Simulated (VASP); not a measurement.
# How number of MPI ranks and smearing change a VASP run on Cr2O3 (Eskolaite), part 2 of 4

How sensitive are energy, pressure and forces of Cr2O3 (Eskolaite) to the number of MPI ranks and smearing? The series runs use PBEsol. The start is a cell from a database of measured crystal structures.

VASP 6.6.1; PBEsol, spin-polarised from a ferromagnetic start; plane waves and PAW (Cr_pv, O).

Still holding for the runs below: The magnetic state follows from one typed start and may not be the lowest. Experiment finds antiferromagnetic order in this phase (below 307 K, arxiv:2307.11956), so this ferromagnetic run describes another state.

So far. Step 4 (Number of MPI ranks: 4 ranks): Against the first of the series the energy stays within 0.01 meV an atom and the pressure within 0.01 GPa, after 16 cycles in 35 s.

### Step 5. Number of MPI ranks: 8 ranks

Input file INCAR:

```
SYSTEM = Cr2O3
PREC = Accurate
ENCUT = 520
EDIFF = 1E-06
NELM = 100
ISMEAR = -1
SIGMA = 0.05
LREAL = .FALSE.
ALGO = Normal
GGA = PS
NBANDS = 64
ISPIN = 2
MAGMOM = 3 3 3 3 0 0 0 0 0 0
LASPH = .TRUE.
LMAXMIX = 4
LORBIT = 11
LWAVE = .FALSE.
LCHARG = .FALSE.
KPAR = 8
ISIF = 2
```

Input file POSCAR:

```
Cr2O3
1.0
    2.4785000000      1.4309626422      4.5307666667
   -2.4785000000      1.4309626422      4.5307666667
    0.0000000000     -2.8619252844      4.5307666667
Cr O
4 6
Direct
    0.3474800000      0.3474800000      0.3474800000
    0.1525200000      0.1525200000      0.1525200000
    0.6525200000      0.6525200000      0.6525200000
    0.8474800000      0.8474800000      0.8474800000
    0.5558000000      0.9442000000      0.2500000000
    0.2500000000      0.5558000000      0.9442000000
    0.9442000000      0.2500000000      0.5558000000
    0.4442000000      0.0558000000      0.7500000000
    0.7500000000      0.4442000000      0.0558000000
    0.0558000000      0.7500000000      0.4442000000
```

Input file KPOINTS:

```
Automatic mesh
0
Gamma
5 5 5
0 0 0
```

The projector-augmented-wave data sets are Cr_pv and O (PBE family, release 64).

On the command line:

```
$ mpirun -np 8 vasp_std
```

The log of the run:

```text
[banner, memory and clock lines left out]
running    8 mpi-ranks, on    1 nodes
[...]
|                                                                             |
|           W    W    AA    RRRRR   N    N  II  N    N   GGGG   !!!           |
|           W    W   A  A   R    R  NN   N  II  NN   N  G    G  !!!           |
|           W    W  A    A  R    R  N N  N  II  N N  N  G       !!!           |
|           W WW W  AAAAAA  RRRRR   N  N N  II  N  N N  G  GGG   !            |
|           WW  WW  A    A  R   R   N   NN  II  N   NN  G    G                |
|           W    W  A    A  R    R  N    N  II  N    N   GGGG   !!!           |
|                                                                             |
|     For optimal performance we recommend to set                             |
|       NCORE = 2 up to number-of-cores-per-socket                            |
|     NCORE specifies how many cores store one orbital (NPAR=cpu/NCORE).      |
|     This setting can greatly improve the performance of VASP for DFT.       |
[...]
|     yet).                                                                   |
|                                                                             |

 [... a notice as in an earlier step ...]

 LDA part: xc-table for (Slater+PW92), standard interpolation
 POSCAR, INCAR and KPOINTS ok, starting setup
[...]
entering main loop
       N       E                     dE             d eps       ncg     rms          rms(c)
[... 5 cycles as in an earlier step ...]
DAV:   6    -0.931550516019E+02    0.14886E+02   -0.84174E+01  6128   0.639E+01    0.262E+01
[... 1 cycle as in an earlier step ...]
DAV:   8    -0.916996740134E+02   -0.10642E+00   -0.19760E+00  5352   0.619E+00    0.108E+01
[... 1 cycle as in an earlier step ...]
DAV:  10    -0.915996694761E+02   -0.44604E-03   -0.34222E-01  5696   0.520E+00    0.196E+00
[... 2 cycles as in an earlier step ...]
DAV:  13    -0.916035084288E+02   -0.69304E-04   -0.36188E-04  5368   0.110E-01    0.509E-02
DAV:  14    -0.916035036192E+02    0.48096E-05   -0.38472E-05  5408   0.353E-02    0.269E-02
DAV:  15    -0.916035072915E+02   -0.36723E-05   -0.34447E-06  4688   0.100E-02    0.644E-03
DAV:  16    -0.916035077579E+02   -0.46641E-06   -0.34605E-07  3304   0.381E-03
   1 F= -.91603508E+02 E0= -.91603218E+02  d E =-.578880E-03  mag=    11.9984
```

Wall time 32 s (8 MPI ranks of Intel Xeon 6975P-C (Granite Rapids), shared host); peak memory 3.1 GiB; 3.3 min of CPU time.

From OUTCAR (step 5):

```text
  Total       -0.6021395     -0.6021395     -0.2937456     -0.0000000      0.0000000      0.0000000
  in kB      -10.0061626    -10.0061626     -4.8813704     -0.0000000      0.0000000      0.0000000
  external PRESSURE =      -8.2978985 kB  Pullay stress =       0.0000000 kB

 POSITION                                       TOTAL-FORCE (eV/Angst)
 -----------------------------------------------------------------------------------
      0.00000      0.00000      4.72305        -0.000000      0.000000      0.586254
      0.00000      0.00000      2.07310        -0.000000      0.000000     -0.586254
      0.00000      0.00000      8.86925        -0.000000     -0.000000     -0.586254
      0.00000      0.00000     11.51920        -0.000000      0.000000      0.586254
     -0.96265      1.43096      7.92884        -0.228906      0.000000      0.000000
     -0.75793     -1.54916      7.92884         0.114453     -0.198239      0.000000
      1.72057      0.11820      7.92884         0.114453      0.198239      0.000000
      0.96265     -1.43096      5.66346         0.228906     -0.000000      0.000000
      0.75793      1.54916      5.66346        -0.114453      0.198239      0.000000
     -1.72057     -0.11820      5.66346        -0.114453     -0.198239      0.000000
 -----------------------------------------------------------------------------------
    total drift:                               -0.000000     -0.000000      0.000000

  FREE ENERGIE OF THE ION-ELECTRON SYSTEM (eV)
  ---------------------------------------------------
  free  energy   TOTEN  =       -91.6035077579 eV

[... 4 parts as in an earlier step ...]

[... 1 further part left out ...]
[key lines of the parts left out:]
E-fermi :   7.6223
```

Against the first of the series the energy stays within 0.01 meV an atom and the pressure within 0.01 GPa, after 16 cycles in 32 s.

### Step 6. The number of MPI ranks series as a table

This step: convergence of PBEsol results with the layout; plane waves and PAW (VASP 6.6.1).

This step runs nothing: it gathers the runs above.

Differences are taken from the run with 1 ranks. Results of the series, by row:

| setting | status | energy less the reference (meV/atom) | pressure (GPa) | largest force difference (meV/Å) | gap (eV) | moment (μB) | SCF cycles | wall time (s) |
| --- | --- | --- | --- | --- | --- | --- | --- | --- |
| 1 ranks | converged | 0 | -0.8298 | 0 | 0.4586 | 12 | 16 | 112 |
| 2 ranks | converged | 0 | -0.8298 | 0 | 0.4586 | 12 | 16 | 62 |
| 4 ranks | converged | 0 | -0.8298 | 0 | 0.4586 | 12 | 16 | 35 |
| 8 ranks | converged | 0 | -0.8298 | 0 | 0.4586 | 12 | 16 | 32 |

### Step 7. Smearing: ISMEAR = -1, SIGMA = 0.01

This step: PBEsol, spin-polarised from a ferromagnetic start; plane waves and PAW (Cr_pv, O) (VASP 6.6.1).

With a gap, smearing should do nothing until its tail reaches across the gap.

Edit INCAR of step 5 so:

```diff
@@ -6,3 +6,3 @@
 ISMEAR = -1
-SIGMA = 0.05
+SIGMA = 0.01
 LREAL = .FALSE.
```

POSCAR is that of step 5.

KPOINTS is that of step 5.

On the command line:

```
$ mpirun -np 8 vasp_std
```

The log of the run:

```text
[banner, memory and clock lines left out]
running    8 mpi-ranks, on    1 nodes
 distrk:  each k-point on    1 cores,    8 groups
 distr:  one band on    1 cores,    1 groups

 POSCAR found type information on POSCAR CrO
 POSCAR found :  2 types and      10 ions
 [... a notice as in an earlier step ...]

 [... a notice as in an earlier step ...]

 LDA part: xc-table for (Slater+PW92), standard interpolation
 POSCAR, INCAR and KPOINTS ok, starting setup
 FFT: planning ... GRIDC
 FFT: planning ... GRID_SOFT
 FFT: planning ... GRID
 WAVECAR not read
 entering main loop
       N       E                     dE             d eps       ncg     rms          rms(c)
DAV:   1     0.113994427263E+04    0.11399E+04   -0.44068E+04  4984   0.152E+03
DAV:   2     0.794311896010E+01   -0.11320E+04   -0.10391E+04  4968   0.481E+02
DAV:   3    -0.105093973290E+03   -0.11304E+03   -0.10911E+03  5320   0.163E+02
DAV:   4    -0.107939506374E+03   -0.28455E+01   -0.28280E+01  5480   0.268E+01
DAV:   5    -0.108006678597E+03   -0.67172E-01   -0.67083E-01  6992   0.344E+00    0.448E+01
DAV:   6    -0.931337103584E+02    0.14873E+02   -0.84737E+01  6112   0.641E+01    0.264E+01
DAV:   7    -0.915545376290E+02    0.15792E+01   -0.18367E+01  5912   0.377E+01    0.188E+01
DAV:   8    -0.916975795138E+02   -0.14304E+00   -0.20096E+00  5352   0.631E+00    0.109E+01
DAV:   9    -0.915884815456E+02    0.10910E+00   -0.52894E-01  6152   0.556E+00    0.338E+00
DAV:  11    -0.916026101904E+02   -0.26083E-02   -0.36916E-02  5504   0.155E+00    0.378E-01
DAV:  12    -0.916033104782E+02   -0.70029E-03   -0.28054E-03  5664   0.399E-01    0.187E-01
DAV:  13    -0.916034220603E+02   -0.11158E-03   -0.41235E-04  5400   0.142E-01    0.480E-02
DAV:  14    -0.916034178400E+02    0.42203E-05   -0.49239E-05  5416   0.472E-02    0.248E-02
DAV:  15    -0.916034210712E+02   -0.32312E-05   -0.52226E-06  4888   0.128E-02    0.476E-03
DAV:  16    -0.916034212933E+02   -0.22214E-06   -0.36555E-07  3272   0.419E-03
   1 F= -.91603421E+02 E0= -.91603421E+02  d E =-.228484E-11  mag=    12.0001
```

It took 32 s on 8 MPI ranks; peak memory 3 GiB; 3.3 min of CPU time.

OUTCAR, selected parts (step 7):

```text
   NELECT =      84.0000    total number of electrons

 E-fermi :   7.6399

 spin component 1
 k-point     1 :       0.0000    0.0000    0.0000
  band No.  band energies     occupation
    ...
     44       6.2188      1.00000
     45       6.9895      1.00000
     46       7.0755      1.00000
     47       7.0755      1.00000
     48       7.4339      1.00000
     49       8.5074      0.00000
     50       8.5074      0.00000
     51       8.5877      0.00000
     52       8.5877      0.00000
     53      10.1561      0.00000
    ...

 k-point     2 :       0.2000    0.0000    0.0000
  band No.  band energies     occupation
    ...
     44       6.3788      1.00000
     45       6.9333      1.00000
     46       6.9396      1.00000
     47       7.0171      1.00000
     48       7.3787      1.00000
     49       8.5631      0.00000
     50       8.5869      0.00000
     51       8.6856      0.00000
     52       8.8605      0.00000
     53       9.9523      0.00000
    ...

  Total       -0.5943007     -0.5943007     -0.2826518      0.0000000     -0.0000000      0.0000000
  in kB       -9.8758991     -9.8758991     -4.6970178      0.0000000     -0.0000000      0.0000000
  external PRESSURE =      -8.1496053 kB  Pullay stress =       0.0000000 kB

 POSITION                                       TOTAL-FORCE (eV/Angst)
 -----------------------------------------------------------------------------------
      0.00000      0.00000      4.72305         0.000000      0.000000      0.587199
      0.00000      0.00000      2.07310         0.000000      0.000000     -0.587199
      0.00000      0.00000      8.86925         0.000000      0.000000     -0.587199
      0.00000      0.00000     11.51920         0.000000      0.000000      0.587199
     -0.96265      1.43096      7.92884        -0.229312     -0.000000     -0.000000
     -0.75793     -1.54916      7.92884         0.114656     -0.198590     -0.000000
      1.72057      0.11820      7.92884         0.114656      0.198590     -0.000000
      0.96265     -1.43096      5.66346         0.229312      0.000000     -0.000000
      0.75793      1.54916      5.66346        -0.114656      0.198590     -0.000000
     -1.72057     -0.11820      5.66346        -0.114656     -0.198590     -0.000000
 -----------------------------------------------------------------------------------
    total drift:                               -0.000000     -0.000000      0.000000

  FREE ENERGIE OF THE ION-ELECTRON SYSTEM (eV)
  ---------------------------------------------------
  free  energy   TOTEN  =       -91.6034212933 eV

  energy  without entropy=      -91.6034212933  energy(sigma->0) =      -91.60342129

 magnetization (x)
# of ion       s       p       d       tot
------------------------------------------
    1        0.023   0.032   2.809   2.865
    2        0.023   0.032   2.809   2.865
    3        0.023   0.032   2.809   2.865
    4        0.023   0.032   2.809   2.865
    5       -0.002  -0.007   0.000  -0.009
    6       -0.002  -0.007   0.000  -0.009
    7       -0.002  -0.007   0.000  -0.009
    8       -0.002  -0.007   0.000  -0.009
    9       -0.002  -0.007   0.000  -0.009
   10       -0.002  -0.007   0.000  -0.009
--------------------------------------------------
tot          0.080   0.090  11.237  11.407

[... 10 parts as in an earlier step ...]

[... 12 further parts left out ...]
```

This step gave:

```
free energy (TOTEN)            : -91.6034 eV
Fermi energy                   : 7.640 eV
pressure                       : -0.8150 GPa
gap on the k-mesh              : 0.4591 eV
least direct gap on the k-mesh : 0.6400 eV
```

The series starts at -9.1603 eV an atom and -0.81 GPa, after 16 cycles in 32 s. The entropy term T·S comes to 0.00 meV an atom in size.

### Step 8. Smearing: ISMEAR = -1, SIGMA = 0.05

Edit INCAR of step 7 so:

```diff
@@ -6,3 +6,3 @@
 ISMEAR = -1
-SIGMA = 0.01
+SIGMA = 0.05
 LREAL = .FALSE.
```

POSCAR is that of step 7.

KPOINTS is that of step 7.

On the command line:

```
$ mpirun -np 8 vasp_std
```

The log of the run:

```text
[... set-up lines as in an earlier step ...]
 entering main loop
       N       E                     dE             d eps       ncg     rms          rms(c)
[... 16 cycles as in an earlier step ...]
   1 F= -.91603508E+02 E0= -.91603218E+02  d E =-.578880E-03  mag=    11.9984
```

Wall time 32 s (8 MPI ranks); peak memory 3.1 GiB; 3.3 min of CPU time.

From OUTCAR (step 8):

```text
[... 7 parts as in an earlier step ...]

[... 1 further part left out ...]
[key lines of the parts left out:]
E-fermi :   7.6223
```

Against the run before the energy at zero width moves by +0.02 meV an atom and the pressure by -0.01 GPa, after 16 cycles in 32 s. The entropy term T·S comes to 0.06 meV an atom in size.

### Step 9. Smearing: ISMEAR = -1, SIGMA = 0.1

Edit INCAR of step 8 so:

```diff
@@ -6,3 +6,3 @@
 ISMEAR = -1
-SIGMA = 0.05
+SIGMA = 0.1
 LREAL = .FALSE.
```

POSCAR is that of step 8.

KPOINTS is that of step 8.

On the command line:

```
$ mpirun -np 8 vasp_std
```

The log of the run:

```text
[... set-up lines as in an earlier step ...]
 entering main loop
       N       E                     dE             d eps       ncg     rms          rms(c)
DAV:   1     0.113987435942E+04    0.11399E+04   -0.44068E+04  4984   0.152E+03
DAV:   2     0.785706812326E+01   -0.11320E+04   -0.10391E+04  4968   0.481E+02
DAV:   3    -0.105225426842E+03   -0.11308E+03   -0.10910E+03  5320   0.163E+02
DAV:   4    -0.108072227503E+03   -0.28468E+01   -0.28288E+01  5480   0.267E+01
[...]
DAV:  15    -0.916076628877E+02   -0.65717E-05   -0.75355E-06  4928   0.198E-02    0.155E-02
DAV:  16    -0.916076645952E+02   -0.17075E-05   -0.30552E-06  4448   0.956E-03    0.399E-03
DAV:  17    -0.916076647473E+02   -0.15207E-06   -0.53544E-07  3152   0.350E-03
   1 F= -.91607665E+02 E0= -.91597448E+02  d E =-.204342E-01  mag=    11.9578
```

Wall time 34 s (8 MPI ranks); peak memory 3.1 GiB; 3.5 min of CPU time.

From OUTCAR (step 9):

```text
  Total       -0.6616815     -0.6616815     -0.3948732      0.0000000     -0.0000000      0.0000000
  in kB      -10.9956123    -10.9956123     -6.5618764      0.0000000     -0.0000000      0.0000000
  external PRESSURE =      -9.5177004 kB  Pullay stress =       0.0000000 kB

 POSITION                                       TOTAL-FORCE (eV/Angst)
 -----------------------------------------------------------------------------------
      0.00000      0.00000      4.72305         0.000000      0.000000      0.568426
      0.00000      0.00000      2.07310         0.000000      0.000000     -0.568426
      0.00000      0.00000      8.86925         0.000000      0.000000     -0.568426
      0.00000      0.00000     11.51920         0.000000      0.000000      0.568426
     -0.96265      1.43096      7.92884        -0.220671      0.000000     -0.000000
     -0.75793     -1.54916      7.92884         0.110335     -0.191107      0.000000
      1.72057      0.11820      7.92884         0.110335      0.191107      0.000000
      0.96265     -1.43096      5.66346         0.220671      0.000000     -0.000000
      0.75793      1.54916      5.66346        -0.110335      0.191107      0.000000
     -1.72057     -0.11820      5.66346        -0.110335     -0.191107      0.000000
 -----------------------------------------------------------------------------------
    total drift:                               -0.000000     -0.000000      0.000000

  FREE ENERGIE OF THE ION-ELECTRON SYSTEM (eV)
  ---------------------------------------------------
  free  energy   TOTEN  =       -91.6076647473 eV

  energy  without entropy=      -91.5872305224  energy(sigma->0) =      -91.59744763

 magnetization (x)
# of ion       s       p       d       tot
------------------------------------------
    1        0.023   0.032   2.800   2.855
    2        0.023   0.032   2.800   2.855
    3        0.023   0.032   2.800   2.855
    4        0.023   0.032   2.800   2.855
    5       -0.002  -0.007   0.000  -0.009
    6       -0.002  -0.007   0.000  -0.009
    7       -0.002  -0.007   0.000  -0.009
    8       -0.002  -0.007   0.000  -0.009
    9       -0.002  -0.007   0.000  -0.009
   10       -0.002  -0.007   0.000  -0.009
--------------------------------------------------
tot          0.079   0.089  11.200  11.368

[... 2 parts as in an earlier step ...]

[... 1 further part left out ...]
[key lines of the parts left out:]
E-fermi :   7.6067
```

Against the run before the energy at zero width moves by +0.58 meV an atom and the pressure by -0.12 GPa, after 17 cycles in 34 s. The entropy term T·S comes to 2.04 meV an atom in size.

### Step 10. Smearing: ISMEAR = -1, SIGMA = 0.2

Edit INCAR of step 9 so:

```diff
@@ -6,3 +6,3 @@
 ISMEAR = -1
-SIGMA = 0.1
+SIGMA = 0.2
 LREAL = .FALSE.
```

POSCAR is that of step 9.

KPOINTS is that of step 9.

On the command line:

```
$ mpirun -np 8 vasp_std
```

The log of the run:

```text
[... set-up lines as in an earlier step ...]
 entering main loop
       N       E                     dE             d eps       ncg     rms          rms(c)
DAV:   1     0.113967615914E+04    0.11397E+04   -0.44068E+04  4984   0.152E+03
DAV:   2     0.758108330248E+01   -0.11321E+04   -0.10394E+04  4968   0.481E+02
DAV:   3    -0.105557174550E+03   -0.11314E+03   -0.10912E+03  5320   0.163E+02
DAV:   4    -0.108406942359E+03   -0.28498E+01   -0.28314E+01  5480   0.268E+01
[...]
DAV:  15    -0.916863997768E+02   -0.64471E-05   -0.49975E-05  6016   0.398E-02    0.256E-02
DAV:  16    -0.916864027013E+02   -0.29245E-05   -0.10181E-05  5288   0.192E-02    0.125E-02
DAV:  17    -0.916864024602E+02    0.24107E-06   -0.31018E-06  4088   0.792E-03
   1 F= -.91686402E+02 E0= -.91528024E+02  d E =-.316757E+00  mag=    11.5992
```

It took 34 s on 8 MPI ranks; peak memory 3.1 GiB; 3.5 min of CPU time.

From OUTCAR (step 10):

```text
  Total       -1.2218906     -1.2218906     -0.9942940      0.0000000      0.0000000     -0.0000000
  in kB      -20.3049885    -20.3049885    -16.5228613      0.0000000      0.0000000     -0.0000000
  external PRESSURE =     -19.0442794 kB  Pullay stress =       0.0000000 kB

 POSITION                                       TOTAL-FORCE (eV/Angst)
 -----------------------------------------------------------------------------------
      0.00000      0.00000      4.72305         0.000000     -0.000000      0.463529
      0.00000      0.00000      2.07310         0.000000      0.000000     -0.463529
      0.00000      0.00000      8.86925         0.000000      0.000000     -0.463529
      0.00000      0.00000     11.51920         0.000000      0.000000      0.463529
     -0.96265      1.43096      7.92884        -0.159285     -0.000000     -0.000000
     -0.75793     -1.54916      7.92884         0.079643     -0.137945     -0.000000
      1.72057      0.11820      7.92884         0.079643      0.137945     -0.000000
      0.96265     -1.43096      5.66346         0.159285      0.000000     -0.000000
      0.75793      1.54916      5.66346        -0.079643      0.137945     -0.000000
     -1.72057     -0.11820      5.66346        -0.079643     -0.137945     -0.000000
 -----------------------------------------------------------------------------------
    total drift:                               -0.000000     -0.000000      0.000000

  FREE ENERGIE OF THE ION-ELECTRON SYSTEM (eV)
  ---------------------------------------------------
  free  energy   TOTEN  =       -91.6864024602 eV

  energy  without entropy=      -91.3696455673  energy(sigma->0) =      -91.52802401

 magnetization (x)
# of ion       s       p       d       tot
------------------------------------------
    1        0.022   0.031   2.721   2.774
    2        0.022   0.031   2.721   2.774
    3        0.022   0.031   2.721   2.774
    4        0.022   0.031   2.721   2.774
    5       -0.002  -0.008   0.000  -0.010
    6       -0.002  -0.008   0.000  -0.010
    7       -0.002  -0.008   0.000  -0.010
    8       -0.002  -0.008   0.000  -0.010
    9       -0.002  -0.008   0.000  -0.010
   10       -0.002  -0.008   0.000  -0.010
--------------------------------------------------
tot          0.078   0.075  10.884  11.037

[... 2 parts as in an earlier step ...]

[... 1 further part left out ...]
[key lines of the parts left out:]
E-fermi :   7.6045
```

Against the run before the energy at zero width moves by +6.94 meV an atom and the pressure by -0.95 GPa, after 17 cycles in 34 s. The entropy term T·S comes to 31.68 meV an atom in size.

(Continued in part 3 of 4.)

[Lines on the potential files, build, host, timing and source positions are cut from VASP's logs without a mark.]

[Logs are printed without paths, hosts, clocks, repeated set-up lines and the standing remarks that a program may print on its own settings, such as how far it seeks lower states.]

[Hosts, paths, dates, database ids (printed as entryN), source tags and the programs' standing remarks are cut or masked in the printed files.]

[A measured line is paired with the nearest computed mode of its activity, which favours agreement.]

[In band tables of VASP the shares of atoms and orbitals are scaled to a sum of 1 inside the atoms' spheres.]
